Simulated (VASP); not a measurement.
Write the native input for VASP 6.6.1 that does the following.

* Task: single point
* Functional: PBE
* Potentials or basis: VASP PAW PBE potentials, release 64 (Zn, P, Ca_sv)
* Cutoff: 520 eV
* k mesh: 2 × 2 × 2
* Occupations: fermi-dirac, width 0.1 eV
* Spin: no spin polarisation
* Dipole correction: no
* Further INCAR settings: LREAL = Auto; ALGO = Fast; EDIFF = 1e-06; NBANDS = 98

The structure of Ca3Zn8P8 (a cell with a defect) lies in POSCAR:

```
Ca3Zn8P8
1.0
    4.0696161400      7.0487819200      0.0000000000
   -4.0696160000      7.0487818400      0.0000000000
    0.0000000000      0.0000000000      6.8895240000
Zn P Ca
8 8 3
Direct
    0.1550519511      0.1663572000      0.6239836018
    0.3428006936      0.3335116226      0.3661055539
    0.1521861893      0.6802741026      0.6286447366
    0.3438499472      0.8237367592      0.3571476056
    0.6562849913      0.1767891598      0.6347345622
    0.8468883440      0.3329103958      0.3722074268
    0.6552334841      0.6680538809      0.6437013646
    0.8440286983      0.8218659483      0.3768797380
    0.1786961757      0.1630694003      0.2511182195
    0.3085208025      0.3480336320      0.7165865160
    0.1712941962      0.6625471852      0.2604622613
    0.3229178087      0.8411446010      0.7241469803
    0.6905647261      0.1570038439      0.2842473587
    0.8277876147      0.3343069315      0.7403867089
    0.6761687774      0.6645099612      0.2766986515
    0.8203698116      0.8422488082      0.7497716823
    0.0132772063     -0.0072370138      0.0007957008
   -0.0141736805      0.5064715101      0.0000627039
    0.4995066726      0.0738790630      0.0004380564
```

These files were run (other wordings do the same):

INCAR

```
ALGO = Fast
EDIFF = 1E-6
ENCUT = 520
GGA = PE
ISIF = 2
ISMEAR = -1
LASPH = T
LCHARG = F
LREAL = Auto
LWAVE = F
NBANDS = 98
NELM = 100
PREC = Accurate
SIGMA = 0.1
```

KPOINTS

```
k-points
0
Gamma
  2 2 2
```

Potentials or basis: VASP PAW PBE potentials, release 64 (Zn, P, Ca_sv).

Run with:

```console
$ cat potpaw_PBE.64/Zn/POTCAR potpaw_PBE.64/P/POTCAR potpaw_PBE.64/Ca_sv/POTCAR > POTCAR
$ mpirun -np 1 vasp_std > vasp.out
```

It gave:

```
Pressure               : -1.1 GPa
Largest force          : 1.003 eV/Å
Band gap on the k mesh : none (metal or under the smearing width)
```

Caveat: the k mesh is coarse (spacing up to 0.46 Å⁻¹), so the values aren't converged.

It took 20 min on 1 thread of Intel(R) Xeon(R) Platinum 8559C (Emerald Rapids) (shared host), peak memory 0.6 GiB.
